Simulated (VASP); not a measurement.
# CaF2 (Fluorite) with PBE + D3(BJ): from relaxation to properties, part 5 of 8

How well does PBE + D3(BJ) reproduce what experiment finds for CaF2 (Fluorite)? The cell is relaxed first, and properties follow on it. The start is a cell from a database of measured crystal structures.

VASP 6.6.1, plane waves and PAW; the level of theory is named at each step.

So far, least gap on mesh and path (eV): step 4 (band structure (PBE + D3(BJ))) 7.24. The relaxed cell has a = 5.474 Å (conventional setting).

## 8. Independent-particle dielectric function (PBE + D3(BJ))

Level of this step: PBE with D3(BJ); plane waves and PAW (Ca_sv, F) (VASP).

LOPTICS sums transitions from filled to empty bands. The mesh is finer than in the run before. NBANDS is raised for it.

INCAR reads:

```
SYSTEM = CaF2
PREC = Accurate
ENCUT = 520
EDIFF = 1E-06
NELM = 100
ISMEAR = 0
SIGMA = 0.05
LREAL = .FALSE.
ALGO = Normal
GGA = PE
IVDW = 12
NBANDS = 36
LORBIT = 11
LWAVE = .FALSE.
LCHARG = .FALSE.
KPAR = 2
LOPTICS = .TRUE.
NEDOS = 1500
CSHIFT = 0.1
```

POSCAR reads:

```
CaF2
1.0
    0.0000000000      2.7369642867      2.7369642867
    2.7369642867      0.0000000000      2.7369642867
    2.7369642867      2.7369642867      0.0000000000
Ca F
1 2
Direct
    0.0000000000      0.0000000000      0.0000000000
    0.2500000000      0.2500000000      0.2500000000
    0.7500000000      0.7500000000      0.7500000000
```

KPOINTS reads:

```
Automatic mesh
0
Gamma
12 12 12
0 0 0
```

The projector-augmented-wave data sets are Ca_sv and F (PBE family, release 64).

On the command line:

```sh
$ mpirun -np 2 vasp_std
```

Output:

```text
[... set-up lines as in an earlier step ...]
 entering main loop
       N       E                     dE             d eps       ncg     rms          rms(c)
DAV:   1     0.202390126140E+03    0.20239E+03   -0.11673E+04  5184   0.676E+02
DAV:   2    -0.868206354400E+01   -0.21107E+03   -0.19911E+03  5828   0.228E+02
DAV:   3    -0.184890994446E+02   -0.98070E+01   -0.97087E+01  6472   0.476E+01
DAV:   4    -0.186367701309E+02   -0.14767E+00   -0.14759E+00  5960   0.558E+00
DAV:   5    -0.186385350899E+02   -0.17650E-02   -0.17649E-02  6012   0.588E-01    0.801E+00
DAV:   6    -0.173103742461E+02    0.13282E+01   -0.25093E+00  5764   0.847E+00    0.294E+00
DAV:   7    -0.173110482698E+02   -0.67402E-03   -0.11375E-01  6268   0.184E+00    0.175E+00
DAV:   8    -0.173310512217E+02   -0.20003E-01   -0.40923E-02  6384   0.121E+00    0.286E-01
DAV:   9    -0.173317016135E+02   -0.65039E-03   -0.24173E-03  6156   0.291E-01    0.106E-01
DAV:  10    -0.173331491204E+02   -0.14475E-02   -0.10222E-03  5684   0.153E-01    0.291E-02
DAV:  11    -0.173331505373E+02   -0.14169E-05   -0.63208E-05  6232   0.486E-02    0.114E-02
DAV:  12    -0.173331518838E+02   -0.13465E-05   -0.78387E-06  5904   0.198E-02    0.264E-03
DAV:  13    -0.173331520831E+02   -0.19924E-06   -0.12824E-06  5752   0.637E-03
   1 F= -.17799693E+02 E0= -.17799693E+02  d E =-.337620E-13
 optical routines
 imaginary and real dielectric function
 recalculating local potential from charge density
 direction            1
 direction            2
 direction            3
```

Wall time 23 s (2 MPI ranks of Intel Xeon 6975P-C (Granite Rapids), shared host); peak memory 0.59 GiB.

OUTCAR, selected parts (step 8):

```text
   k-points           NKPTS =     72   k-points in BZ     NKDIM =     72   number of bands    NBANDS=     36

   NELECT =      24.0000    total number of electrons

 E-fermi :  -0.7726

 k-point     1 :       0.0000    0.0000    0.0000
  band No.  band energies     occupation
    ...
      8      -3.0920      2.00000
      9      -3.0920      2.00000
     10      -1.2580      2.00000
     11      -1.2580      2.00000
     12      -1.2580      2.00000
     13       6.2363      0.00000
     14       8.1356      0.00000
     15       8.1356      0.00000
     16      10.1719      0.00000
     17      10.1719      0.00000
    ...

 Edisp (eV)   -0.46654

  Total       0.02323     0.02323     0.02323    -0.00000     0.00000    -0.00000
  in kB       0.90765     0.90765     0.90765    -0.00000     0.00000    -0.00000
  external pressure =        0.91 kB  Pullay stress =        0.00 kB

 POSITION                                       TOTAL-FORCE (eV/Angst)
 -----------------------------------------------------------------------------------
      0.00000      0.00000      0.00000         0.000000     -0.000000      0.000000
      1.36848      1.36848      1.36848        -0.000000      0.000000     -0.000000
      4.10545      4.10545      4.10545        -0.000000     -0.000000      0.000000
 -----------------------------------------------------------------------------------
    total drift:                                0.000000     -0.000000      0.000000

  FREE ENERGIE OF THE ION-ELECTRON SYSTEM (eV)
  ---------------------------------------------------
  free  energy   TOTEN  =       -17.7996929975 eV

  energy  without entropy=      -17.7996929975  energy(sigma->0) =      -17.79969300

 plasma frequency squared (from intraband transitions) (eV^2)
  --------------------------------------------------------------------------------------
       0.000      -0.000       0.000
      -0.000       0.000      -0.000
      -0.000      -0.000       0.000

[... 8 parts as in an earlier step ...]

[... 8 further parts left out ...]
```

These are independent-particle spectra without excitons or local fields, and fine structure depends on the mesh and on CSHIFT.

Numbers from this step:

```yaml
bands: 36
irreducible_k_points: 72
fermi_energy: -0.7726 eV
pressure: 0.09076 GPa
```

The imaginary dielectric function, xx by photon energy; read off at these points:

```
photon energy (eV)  imaginary dielectric function, xx
              0.00                                  0
              0.50                             8.2e-4
              1.00                            0.00165
              1.50                            0.00247
              2.00                            0.00339
              2.50                            0.00442
              3.00                            0.00554
              3.50                            0.00693
              4.00                            0.00857
              4.50                             0.0105
              5.00                             0.0132
              5.50                             0.0167
              6.00                             0.0218
              6.50                             0.0297
              7.00                             0.0460
              7.50                              0.139
              8.00                              0.390
              8.50                              0.604
              9.00                              0.738
              9.50                               2.12
             10.00                               4.28
             10.26                               4.78
             10.50                               4.52
             11.00                               3.21
             11.50                               2.67
             12.00                               2.32
             12.50                               1.45
             13.00                              0.707
             13.50                              0.363
             14.00                              0.304
             14.50                              0.417
             15.00                              0.511
             15.50                              0.622
             16.00                              0.606
             16.50                              0.554
             17.00                              0.688
             17.50                              0.573
             18.00                              0.538
             18.50                              0.485
             19.00                              0.717
             19.50                              0.682
             20.00                              0.601
             20.50                              0.626
             21.00                              0.764
             21.50                              0.607
             22.00                               1.41
             22.50                               2.11
             23.00                               1.21
             23.50                              0.756
             24.00                              0.673
             24.50                              0.762
```

Table of real dielectric function, xx by photon energy:

```
photon energy (eV)  real dielectric function, xx
               0.0                          2.30
               0.5                          2.30
               1.0                          2.31
               1.5                          2.32
               2.0                          2.33
               2.5                          2.35
               3.0                          2.38
               3.5                          2.41
               4.0                          2.45
               4.5                          2.49
               5.0                          2.55
               5.5                          2.63
               6.0                          2.72
               6.5                          2.85
               7.0                          3.03
               7.5                          3.34
               8.0                          3.57
               8.5                          3.77
               9.0                          4.14
               9.5                          5.27
              10.0                          3.95
              10.5                          2.06
              11.0                         0.327
              11.5                         0.349
              12.0                         0.214
              12.5                        -0.426
              13.0                        0.0277
              13.5                         0.473
              14.0                         0.861
              14.5                          1.20
              15.0                          1.29
              15.5                          1.34
              16.0                          1.41
              16.5                          1.36
              17.0                          1.35
              17.5                          1.41
              18.0                          1.33
              18.5                          1.47
              19.0                          1.52
              19.5                          1.49
              20.0                          1.61
              20.5                          1.74
              21.0                          1.73
              21.5                          2.00
              22.0                          2.48
              22.5                          1.57
              23.0                         0.906
              23.5                          1.23
              24.0                          1.54
              24.5                          2.09
```

Its static limit, 2.30, stands beside 2.27 from the response with local fields; local fields, the finite band count and the meshes make the difference. The mean of ε2 over directions passes 5 % of its top at 7.65 eV, against a least direct gap of 7.49 eV on this mesh, so absorption sets in close to the direct gap. The indirect gap (7.24 eV in the band run) doesn't show, since phonons are left out.

## 9. A semilocal run for the hybrid's start

This step: PBE; plane waves and PAW (Ca_sv, F) (VASP 6.6.1).

A hybrid converges badly from random orbitals, so a cheap semilocal run writes a WAVECAR on the same mesh first.

INCAR reads:

```
SYSTEM = CaF2
PREC = Accurate
ENCUT = 520
EDIFF = 1E-05
NELM = 100
ISMEAR = 0
SIGMA = 0.05
LREAL = .FALSE.
ALGO = Normal
GGA = PE
NBANDS = 18
LORBIT = 11
LWAVE = .TRUE.
LCHARG = .FALSE.
KPAR = 2
```

POSCAR is that of step 8.

KPOINTS reads:

```
Automatic mesh
0
Gamma
4 4 4
0 0 0
```

On the command line:

```sh
$ mpirun -np 2 vasp_std
```

Output:

```text
[... set-up lines as in an earlier step ...]
 entering main loop
       N       E                     dE             d eps       ncg     rms          rms(c)
DAV:   1     0.221982840717E+03    0.22198E+03   -0.14005E+04   288   0.137E+03
DAV:   2    -0.798831959206E+01   -0.22997E+03   -0.22285E+03   364   0.367E+02
DAV:   3    -0.182098642415E+02   -0.10222E+02   -0.10173E+02   304   0.839E+01
DAV:   4    -0.186366236672E+02   -0.42676E+00   -0.42639E+00   488   0.123E+01
DAV:   5    -0.186385688703E+02   -0.19452E-02   -0.19452E-02   308   0.944E-01    0.801E+00
DAV:   6    -0.173088337224E+02    0.13297E+01   -0.61117E+00   304   0.169E+01    0.305E+00
DAV:   7    -0.173099987908E+02   -0.11651E-02   -0.13982E-01   350   0.355E+00    0.170E+00
DAV:   8    -0.173290252724E+02   -0.19026E-01   -0.38752E-02   320   0.216E+00    0.182E-01
DAV:   9    -0.173323278340E+02   -0.33026E-02   -0.70543E-03   376   0.608E-01    0.132E-01
DAV:  10    -0.173331269267E+02   -0.79909E-03   -0.14603E-03   306   0.292E-01    0.176E-02
DAV:  11    -0.173331510469E+02   -0.24120E-04   -0.67500E-05   376   0.670E-02    0.120E-02
DAV:  12    -0.173331558555E+02   -0.48086E-05   -0.14679E-05   264   0.376E-02
   1 F= -.17333156E+02 E0= -.17333156E+02  d E =-.276773E-16
 writing wavefunctions
```

Elapsed: 2.4 s, on 2 MPI ranks; peak memory 0.3 GiB.

OUTCAR, selected parts (step 9):

```text
   k-points           NKPTS =      8   k-points in BZ     NKDIM =      8   number of bands    NBANDS=     18

   NELECT =      24.0000    total number of electrons

 E-fermi :  -0.7218

 k-point     1 :       0.0000    0.0000    0.0000
  band No.  band energies     occupation
    ...
      8      -3.0917      2.00000
      9      -3.0917      2.00000
     10      -1.2575      2.00000
     11      -1.2575      2.00000
     12      -1.2575      2.00000
     13       6.2363      0.00000
     14       8.1361      0.00000
     15       8.1361      0.00000
     16      10.1726      0.00000
     17      10.1726      0.00000
    ...

  Total        0.4760635      0.4760635      0.4760635     -0.0000000      0.0000000      0.0000000
  in kB       18.6010778     18.6010778     18.6010778     -0.0000000      0.0000000      0.0000000
  external PRESSURE =      18.6010778 kB  Pullay stress =       0.0000000 kB

  FREE ENERGIE OF THE ION-ELECTRON SYSTEM (eV)
  ---------------------------------------------------
  free  energy   TOTEN  =       -17.3331558555 eV

  energy  without entropy=      -17.3331558555  energy(sigma->0) =      -17.33315586

[... 8 parts as in an earlier step ...]

[... 9 further parts left out ...]
```

This step gave:

```yaml
scf_cycles: 12
bands: 18
irreducible_k_points: 8
free_energy_toten: -17.33 eV
fermi_energy: -0.7218 eV
pressure: 1.860 GPa
```

The run ends at a pressure of 1.86 GPa.

[end of part 5 of 8]

[Lines on the potential files, build, host, timing and source positions are cut from VASP's logs without a mark.]

[Logs are printed without paths, hosts, clocks, repeated set-up lines and the standing remarks that a program may print on its own settings, such as how far it seeks lower states.]

[Hosts, paths, dates, database ids (printed as entryN), source tags and the programs' standing remarks are cut or masked in the printed files.]

[A measured line is paired with the nearest computed mode of its activity, which favours agreement.]

[In band tables of VASP the shares of atoms and orbitals are scaled to a sum of 1 inside the atoms' spheres.]
